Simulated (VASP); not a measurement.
# Vibrations of BiTeI: a test of the settings, part 3 of 3

Aim: test the modes of BiTeI against the numerical settings. The starting structure is a computed structure from the Materials Project.

VASP 6.6.1.

Results so far: reference A1 (2) 152.2 cm⁻¹; a 5×5×3 mesh A1 (2) 151.3 cm⁻¹; a cutoff of 240 eV A1 (2) 152.2 cm⁻¹.

## 5. Modes with a 12×12×6 mesh

Level of this step: LDA; plane waves and PAW (Bi_d, I, Te) (VASP).

Against step 2 the input has a 12×12×6 mesh.

The input, INCAR:

```
SYSTEM = BiTeI
PREC = Accurate
ENCUT = 450
EDIFF = 1E-08
NELM = 100
ISMEAR = 0
SIGMA = 0.03
LREAL = .FALSE.
ALGO = Normal
GGA = CA
NBANDS = 20
LORBIT = 11
LWAVE = .FALSE.
LCHARG = .FALSE.
KPAR = 2
IBRION = 8
LEPSILON = .TRUE.
ISIF = 2
```

The input, POSCAR:

```
BiTeI
1.0
    4.3032234047      0.0000000000      0.0000000000
   -2.1516117024      3.7267007866      0.0000000000
    0.0000000000      0.0000000000      6.6796109962
Bi I Te
1 1 1
Direct
    0.0000000000      0.0000000000      0.9210321768
    0.3333333333      0.6666666667      0.2321259669
    0.6666666667      0.3333333333      0.6661418463
```

The input, KPOINTS:

```
Automatic mesh
0
Gamma
12 12 6
0 0 0
```

The projector-augmented-wave data sets are Bi_d, I and Te (LDA family, release 64).

The run is started by

```sh
$ mpirun -np 2 vasp_std
```

The log of the run:

```text
[... set-up lines as in an earlier step ...]
 entering main loop
       N       E                     dE             d eps       ncg     rms          rms(c)
DAV:   1     0.204332262701E+03    0.20433E+03   -0.10967E+04  4008   0.121E+03
DAV:   2     0.670086326831E+01   -0.19763E+03   -0.19087E+03  4484   0.297E+02
DAV:   3    -0.109905165389E+02   -0.17691E+02   -0.17477E+02  4920   0.976E+01
DAV:   4    -0.115469611325E+02   -0.55644E+00   -0.55597E+00  5144   0.196E+01
[...]
DAV:  11    -0.113750722184E+02   -0.21492E-05   -0.13247E-05  6208   0.211E-02    0.139E-02
DAV:  12    -0.113750724421E+02   -0.22364E-06   -0.67512E-07  4692   0.477E-03    0.253E-03
DAV:  13    -0.113750724466E+02   -0.44934E-08   -0.70640E-08  4864   0.209E-03
   1 F= -.11375072E+02 E0= -.11375072E+02  d E =-.700495E-13
 Linear response reoptimize wavefunctions to high precision
DAV:   1    -0.113750724482E+02   -0.16375E-08   -0.27980E-08  4640   0.107E-03
DAV:   2    -0.113750724484E+02   -0.21646E-09   -0.19229E-09  2932   0.265E-04
[...]
RMM:  11    -0.472467167647E-01   -0.38209E-08    0.12983E-08 37571   0.368E-05    0.151E-06
 first order change of Fermi-energy   0.33839E-04
 force on displaced ion       3 direction 1 :  -4.082  -0.000  -0.000
 Born effective charge ion    3 direction 1 :  -2.699  -0.001  -0.000
 Linear response progress:
  Degree of freedom:   6/  6
       N       E                     dE             d eps       ncg     rms          rms(c)
RMM:   1    -0.609007317363E-01   -0.60901E-01    0.38794E-02  9133   0.990E-01
RMM:   2    -0.593497912182E-01    0.15509E-02   -0.20563E-03  7068   0.218E-01    0.602E-02
RMM:   3    -0.592048680639E-01    0.14492E-03   -0.26035E-04  7876   0.950E-02    0.584E-02
RMM:   4    -0.591593847103E-01    0.45483E-04   -0.29321E-05  7884   0.322E-02    0.373E-02
[...]
RMM:  10    -0.591170806650E-01   -0.61277E-07   -0.21293E-07  8326   0.244E-04    0.931E-05
RMM:  11    -0.591171424947E-01   -0.61830E-07   -0.89553E-08  7966   0.994E-05    0.112E-05
RMM:  12    -0.591171339421E-01    0.85526E-08   -0.77116E-08  8280   0.457E-05    0.125E-05
 first order change of Fermi-energy   0.86404E-01
 force on displaced ion       3 direction 3 :   0.000   0.000  -6.597
 Born effective charge ion    3 direction 3 :   0.000  -0.000   0.116
 Born effective charges drift removed
 Linear response finished
```

Wall time 35 min (2 MPI ranks of Intel Xeon Platinum 8488C (Sapphire Rapids), shared host); peak memory 3.3 GiB; 69 min of CPU time.

From OUTCAR (step 5):

```text
  Total        0.0019966      0.0019966      0.0094137     -0.0000000      0.0000000     -0.0000000
  in kB        0.0298631      0.0298631      0.1408003     -0.0000000      0.0000000     -0.0000000
  external PRESSURE =       0.0668422 kB  Pullay stress =       0.0000000 kB

 POSITION                                       TOTAL-FORCE (eV/Angst)
 -----------------------------------------------------------------------------------
      0.00000      0.00000      6.15214        -0.000000      0.000000      0.004664
     -0.00000      2.48447      1.55051         0.000000      0.000000     -0.002830
      2.15161      1.24223      4.44957         0.000000     -0.000000     -0.001834
 -----------------------------------------------------------------------------------
    total drift:                               -0.000000     -0.000000     -0.000282

 MACROSCOPIC STATIC DIELECTRIC TENSOR (including local field effects in DFT)
 ------------------------------------------------------
          15.984219    -0.000000    -0.000000
          -0.000000    15.984219     0.000000
          -0.000000     0.000000    11.422209
 ------------------------------------------------------

 MACROSCOPIC STATIC DIELECTRIC TENSOR IONIC CONTRIBUTION
 ------------------------------------------------------
          21.103293    -0.000000    -0.000000
          -0.000000    21.103293    -0.000000
          -0.000000    -0.000000     2.259764
 ------------------------------------------------------

[... 1 part as in an earlier step ...]

[... 1 further part left out ...]
```

With a 12×12×6 mesh the modes are A1 (2) 152.2, E (2) 110.0, A1 (1) 97.4, E (1) 66.2 cm⁻¹; the largest shift is -0.1 cm⁻¹, in E (2), from the reference.

## 6. Modes with finite displacements

Against step 2 the input has IBRION = 6, NFREE = 2, POTIM = 0.015 and no LEPSILON (also changed: NSW).

Changes to INCAR since step 5:

```diff
@@ -15,4 +15,6 @@
 KPAR = 2
-IBRION = 8
-LEPSILON = .TRUE.
+IBRION = 6
+NFREE = 2
+POTIM = 0.015
+NSW = 1
 ISIF = 2
```

POSCAR is that of step 5.

The input, KPOINTS:

```
Automatic mesh
0
Gamma
8 8 4
0 0 0
```

The run is started by

```sh
$ mpirun -np 2 vasp_std
```

The log of the run:

```text
[... set-up lines as in an earlier step ...]
 entering main loop
       N       E                     dE             d eps       ncg     rms          rms(c)
[... 13 cycles as in an earlier step ...]
   1 F= -.11375417E+02 E0= -.11375417E+02  d E =-.123095E-19
[... from here on, the cycles between the ionic steps are left out ...]
   2 F= -.11375056E+02 E0= -.11375056E+02  d E =-.820479E-20
   3 F= -.11375056E+02 E0= -.11375056E+02  d E =-.828769E-20
   4 F= -.11374420E+02 E0= -.11374420E+02  d E =-.703933E-17
   5 F= -.11374438E+02 E0= -.11374438E+02  d E =-.177295E-22
   6 F= -.11375228E+02 E0= -.11375228E+02  d E =-.125018E-19
   7 F= -.11375228E+02 E0= -.11375228E+02  d E =-.124199E-19
   8 F= -.11375047E+02 E0= -.11375047E+02  d E =-.117260E-19
   9 F= -.11375035E+02 E0= -.11375035E+02  d E =-.404592E-19
  10 F= -.11374958E+02 E0= -.11374958E+02  d E =-.472612E-20
  11 F= -.11374958E+02 E0= -.11374958E+02  d E =-.472890E-20
  12 F= -.11374678E+02 E0= -.11374678E+02  d E =-.468135E-22
  13 F= -.11374670E+02 E0= -.11374670E+02  d E =-.496569E-17
 Finite differences progress:
  Degree of freedom:   6/  6
  Displacement:        2/  2
  Total:              12/ 12
```

The job ended after 6.2 min (2 MPI ranks; peak memory 0.97 GiB; 12 min of CPU time).

From OUTCAR (step 6):

```text
  Total       -0.0940421     -0.0940421     -0.1465658      0.0000000      0.0000000     -0.0000000
  in kB       -1.4065763     -1.4065763     -2.1921666      0.0000000      0.0000000     -0.0000000
  external PRESSURE =      -1.6684397 kB  Pullay stress =       0.0000000 kB

 POSITION                                       TOTAL-FORCE (eV/Angst)
 -----------------------------------------------------------------------------------
      0.00000      0.00000      6.15214         0.000000     -0.000000     -0.090641
     -0.00000      2.48447      1.55051        -0.000000      0.000000     -0.008311
      2.15161      1.24223      4.43457         0.000000      0.000000      0.098953
 -----------------------------------------------------------------------------------
    total drift:                               -0.000000     -0.000000     -0.000206

  FREE ENERGIE OF THE ION-ELECTRON SYSTEM (eV)
  ---------------------------------------------------
  free  energy   TOTEN  =       -11.3746703411 eV

  energy  without entropy=      -11.3746703411  energy(sigma->0) =      -11.37467034

[... 2 parts as in an earlier step ...]

[... 1 further part left out ...]
[key lines of the parts left out:]
E-fermi :   5.1310
```

The last energy, forces and stress in OUTCAR belong to the last displaced cell, not to that of POSCAR.

With finite displacements the modes are A1 (2) 152.3, E (2) 110.0, A1 (1) 97.5, E (1) 66.2 cm⁻¹; the largest shift is +0.1 cm⁻¹, in A1 (2), from the reference.

## 7. Comparison

```csv
run,A1 (2),E (2),A1 (1),E (1),method,core minutes
reference,152.2,110.1,97.5,66.2,perturbation theory,45.5
a 5×5×3 mesh,151.3,110.5,98.7,66.3,perturbation theory,7.8
a cutoff of 240 eV,152.2,110.0,97.4,65.7,perturbation theory,7.33
a 12×12×6 mesh,152.2,110.0,97.4,66.2,perturbation theory,69.1
finite displacements,152.3,110.0,97.5,66.2,finite displacements,12.4
```

Modes are in cm⁻¹, degenerate ones as one, matched between runs by symmetry and order. A number in brackets counts the listed modes of one symmetry from the lowest. The symmetry labels come from an automatic analysis and can be wrong where levels nearly coincide. Core minutes are wall time times ranks of the run shown, on a shared host.

## 8. Outcome

| Property | Result |
| --- | --- |
| A1 (2), reference | 152.2 cm⁻¹ |
| E (1), reference | 66.2 cm⁻¹ |
| A1 (2), a 5×5×3 mesh | 151.3 cm⁻¹ |
| E (1), a 5×5×3 mesh | 66.3 cm⁻¹ |
| A1 (2), a cutoff of 240 eV | 152.2 cm⁻¹ |
| E (1), a cutoff of 240 eV | 65.7 cm⁻¹ |
| A1 (2), a 12×12×6 mesh | 152.2 cm⁻¹ |
| E (1), a 12×12×6 mesh | 66.2 cm⁻¹ |
| A1 (2), finite displacements | 152.3 cm⁻¹ |
| E (1), finite displacements | 66.2 cm⁻¹ |

What this shows: The largest change comes with a 5×5×3 mesh: +1.2 cm⁻¹ in A1 (1). On finer settings the modes change by up to -0.1 cm⁻¹ in E (2) with a 12×12×6 mesh. Other changes move the modes by more: +1.2 cm⁻¹ in A1 (1) with a 5×5×3 mesh and -0.5 cm⁻¹ in E (1) with a cutoff of 240 eV. The dielectric constants and Born charges in the logs aren't compared here; at a small gap they can be far off, and in a run without a gap they mean nothing. The frequencies are harmonic, and the splitting of polar modes by their long-range field is left out. Further runs on this material are not shown.

[Lines on the potential files, build, host, timing and source positions are cut from VASP's logs without a mark.]

[Logs are printed without paths, hosts, clocks, repeated set-up lines and the standing remarks that a program may print on its own settings, such as how far it seeks lower states.]

[Hosts, paths, dates, database ids (printed as entryN), source tags and the programs' standing remarks are cut or masked in the printed files.]
